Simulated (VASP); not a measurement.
# A VASP study of TiGe (AM05): structure first, properties next, part 2 of 2

Aim: relax TiGe, then compute properties on the relaxed cell. The cell is invented: it takes the structure of a Materials Project entry for ZrTi (space group 123 there), with some of its atoms replaced by other elements, volume scaled by an estimate. It may not be a known or stable phase. Left out of this account: at least 1 further run (bands with HSE06: it ended just at its time limit, and its output was not read). The atoms of the start are displaced at random from the sites of a P4/mmm cell.

VASP 6.6.1, plane waves and PAW; the level of theory is named at each step.

So far. Step 4 (Density, ELF and potential (AM05)): In this run the pressure is 0.08 GPa, small enough to go on; single stress components reach 0.11 GPa. Step 5 (Bands along the symmetry lines (AM05)): There is no gap at this level. The relaxed cell has a = 2.836, c = 3.770 Å (conventional setting).

### 6. Total and projected DOS (AM05) (continued)

The density of states has structure finer than the step of the table below, so its rows give means over 0.5 eV, whole bins alone (the curve runs from -12.0 to 6.54 eV). Peaks (eV: height): total -0.69: 2.50, 1.30: 3.59, 2.52: 2.21, 3.21: 2.07; Ti d -0.69: 1.50, 1.30: 2.65, 2.52: 1.49, 3.21: 1.33; Ge p -3.98: 0.343, -3.02: 0.425, 3.38: 0.192, 5.03: 0.307; Ge s -8.91: 0.372, -0.25: 0.059, 3.17: 0.143.

States under -12.0 eV and over 6.5 eV are left out. The density of states by energy, zero at the Fermi level; means over each step; values in states/eV/cell:

```csv
energy (eV),total,Ti d,Ge p,Ge s
-11.5,0.275,0.00130,0.00503,0.137
-11.0,0.393,0.00347,0.00961,0.199
-10.5,0.406,0.00635,0.0139,0.204
-10.0,0.428,0.0102,0.0173,0.215
-9.5,0.495,0.0161,0.0205,0.253
-9.0,0.641,0.0287,0.0226,0.338
-8.5,0.405,0.0212,0.0195,0.209
-8.0,0.282,0.0180,0.0166,0.142
-7.5,0.209,0.0165,0.0134,0.103
-7.0,0.160,0.0159,0.00988,0.0788
-6.5,0.111,0.0102,0.0137,0.0394
-6.0,0.202,0.0121,0.0493,0.0174
-5.5,0.348,0.0214,0.0963,0.0128
-5.0,0.575,0.0418,0.169,0.0148
-4.5,0.992,0.107,0.295,0.0209
-4.0,1.07,0.185,0.302,0.0205
-3.5,1.13,0.223,0.296,0.0163
-3.0,1.46,0.335,0.382,0.0171
-2.5,1.03,0.322,0.251,0.0122
-2.0,0.581,0.188,0.128,0.0157
-1.5,0.738,0.329,0.109,0.0221
-1.0,1.63,0.893,0.130,0.0371
-0.5,1.70,0.971,0.117,0.0424
0.0,1.01,0.585,0.0671,0.0239
0.5,1.75,1.13,0.0967,0.0154
1.0,2.90,2.04,0.138,0.0272
1.5,2.95,2.20,0.103,0.0446
2.0,1.79,1.25,0.0829,0.0676
2.5,1.89,1.27,0.126,0.105
3.0,1.67,1.08,0.128,0.124
3.5,1.59,1.01,0.154,0.0894
4.0,0.570,0.260,0.101,0.0429
4.5,0.879,0.390,0.196,0.0318
5.0,1.06,0.427,0.282,0.0284
5.5,0.951,0.357,0.242,0.0216
6.0,1.04,0.357,0.216,0.0209
```

The finer mesh and the other smearing move the Fermi level by +0.04 eV from the 7×7×5 run, a small shift, which tests the Fermi level alone. Of the states within 0.3 eV of the Fermi level, the largest shares in the PAW spheres are Ti d 58 % and Ge p 7 %. The rest lies in smaller channels or between the spheres.

### 7. Vibrations at Γ (AM05)

Zone-centre modes test whether the atoms sit at a minimum within this cell. IBRION = 8 takes the force constants from linear response, which needs tightly converged orbitals.

Contents of INCAR:

```
SYSTEM = TiGe
PREC = Accurate
ENCUT = 410
EDIFF = 1E-08
NELM = 100
ISMEAR = 1
SIGMA = 0.2
LREAL = .FALSE.
ALGO = Normal
GGA = AM
NBANDS = 19
LORBIT = 11
LWAVE = .FALSE.
LCHARG = .FALSE.
IBRION = 8
ISIF = 2
```

Contents of POSCAR:

```
TiGe
1.0
    2.8358654604      0.0000000000      0.0000000000
    0.0000000000      2.8358654604      0.0000000000
    0.0000000000      0.0000000000      3.7701852880
Ge Ti
1 1
Direct
    0.5000000000      0.5000000000      0.5000000000
    0.0000000000      0.0000000000      0.0000000000
```

Contents of KPOINTS:

```
Automatic mesh
0
Gamma
14 14 10
0 0 0
```

Potentials, in the order of the species: Ge_d and Ti_sv (PBE family, release 64).

Run with:

```console
$ mpirun -np 1 vasp_std
```

Elapsed: 26 min, on 1 MPI rank of AMD EPYC 7R43, shared host; peak memory 0.41 GiB.

Energies printed during the response cycles are not total energies of the cell.

Numbers from this step:

| Property | Result |
| --- | --- |
| bands | 19 |
| irreducible k-points | 216 |
| pressure of the cell | 0.3521 GPa |
| largest force of the cell | 0 eV/Å |
| Fermi energy | 9.735 eV |

The modes at Γ (shares of kinetic energy by element, %):

```csv
mode,frequency (cm⁻¹),symmetry,Ge %,Ti %
1,-0.2,acoustic,60,40
2,0.0,acoustic,60,40
3,0.0,acoustic,60,40
4,159.3,Eu,40,60
5,159.3,Eu,40,60
6,289.8,A2u,40,60
```

Displacements in mode 4 (159.3 cm⁻¹), the largest set to 1:
```
Ge1  0.00  0.66  0.00
Ti2  0.00 -1.00  0.00
```

Displacements in mode 6 (289.8 cm⁻¹), the largest set to 1:
```
Ge1  0.00  0.00 -0.66
Ti2  0.00  0.00  1.00
```

The three acoustic modes lie within 0.2 cm⁻¹ of zero, and all others are real. By the characters of their eigenvectors the optical modes sort into (cm⁻¹) infrared active: Eu 159, A2u 290.

### 8. A semilocal run for the hybrid's start

This step: PBE; plane waves and PAW (Ge_d, Ti_sv); invented cell (VASP 6.6.1).

A hybrid converges badly from random orbitals, so a cheap semilocal run writes a WAVECAR on the same mesh first.

Contents of INCAR:

```
SYSTEM = TiGe
PREC = Accurate
ENCUT = 410
EDIFF = 1E-05
NELM = 100
ISMEAR = 0
SIGMA = 0.05
LREAL = .FALSE.
ALGO = Normal
GGA = PE
NBANDS = 19
LORBIT = 11
LWAVE = .TRUE.
LCHARG = .FALSE.
```

POSCAR is that of step 7.

Contents of KPOINTS:

```
Automatic mesh
0
Gamma
5 5 4
0 0 0
```

Run with:

```console
$ mpirun -np 1 vasp_std
```

Wall time 8.2 s (1 MPI rank); peak memory 0.09 GiB.

At this level the cell is under a pressure of 6.4 GPa, so at these settings it is away from equilibrium.

This step gave:

| Property | Result |
| --- | --- |
| SCF cycles | 12 |
| irreducible k-points | 18 |
| free energy (TOTEN) | -13.10 eV |
| energy at zero smearing | -13.10 eV |
| Fermi energy | 9.883 eV |
| pressure | 6.391 GPa |

### 9. Field gradients at the nuclei (AM05)

This step: AM05; plane waves and PAW (Ge_d, Ti_sv); invented cell (VASP 6.6.1).

Field gradients probe how far the charge around each nucleus departs from cubic symmetry; LASPH keeps the non-spherical terms inside the spheres.

Contents of INCAR:

```
SYSTEM = TiGe
PREC = Accurate
ENCUT = 410
EDIFF = 1E-07
NELM = 100
ISMEAR = 0
SIGMA = 0.05
LREAL = .FALSE.
ALGO = Normal
GGA = AM
NBANDS = 19
LORBIT = 11
LWAVE = .FALSE.
LCHARG = .FALSE.
LEFG = .TRUE.
LASPH = .TRUE.
```

POSCAR is that of step 8.

Contents of KPOINTS:

```
Automatic mesh
0
Gamma
7 7 5
0 0 0
```

Run with:

```console
$ mpirun -np 1 vasp_std
```

Run time: 20 s. Hardware: 1 MPI rank; peak memory 0.1 GiB.

Numbers from this step:

* SCF cycles: 15
* irreducible k-points: 30
* free energy (TOTEN): -13.83 eV
* energy at zero smearing: -13.83 eV
* Fermi energy: 9.631 eV
* pressure: 0.07121 GPa

Electric field gradients, by row:

```csv
atom,Vxx (V/Å²),Vyy (V/Å²),Vzz (V/Å²),asymmetry
Ge1,58.53,58.53,-117.1,0
Ti2,-9.901,-9.901,19.8,0
```

The largest gradient, -117.05 V/Å², sits on Ge1; times the quadrupole moment of a nucleus that has one, it gives the coupling that NMR and NQR see.

### 10. Summary of results

| Property | Result |
| --- | --- |
| relaxed volume | 15.16 Å³/atom |
| relaxed conventional cell a, b, c | 2.836, 2.836, 3.770 Å |
| space group after relaxing, within 0.02 Å | P4/mmm (No. 123) |
| band gap | none, a metal |
| DOS at the Fermi level | 0.791 states/eV/cell |
| highest zone-centre mode | 290 cm⁻¹ |
| largest field gradient Vzz | -117.05 V/Å² on Ge1 |

In words: With AM05, TiGe relaxes to 15.16 Å³/atom in space group P4/mmm and comes out as a metal. Bands along the symmetry lines (AM05): Of the bands kept, 3 cross the Fermi level on this path. Vibrations at Γ (AM05): The highest mode in this list at Γ, 289.8 cm⁻¹, has its largest share on Ti (60 % of the kinetic energy). Spin-orbit coupling is left out; it would split some degenerate bands. The k-sampling is coarse for a metal, so the Fermi level, pressures and the shape of the cell carry errors. Modes at Γ alone can't show that the crystal is stable at other wave vectors. No search among competing phases was made. All values are for a static lattice at zero temperature.

[Lines on the potential files, build, host, timing and source positions are cut from VASP's logs without a mark.]

[Logs are printed without paths, hosts, clocks, repeated set-up lines and the standing remarks that a program may print on its own settings, such as how far it seeks lower states.]

[Hosts, paths, dates, database ids (printed as entryN), source tags and the programs' standing remarks are cut or masked in the printed files.]

[A measured line is paired with the nearest computed mode of its activity, which favours agreement.]

[In band tables of VASP the shares of atoms and orbitals are scaled to a sum of 1 inside the atoms' spheres.]
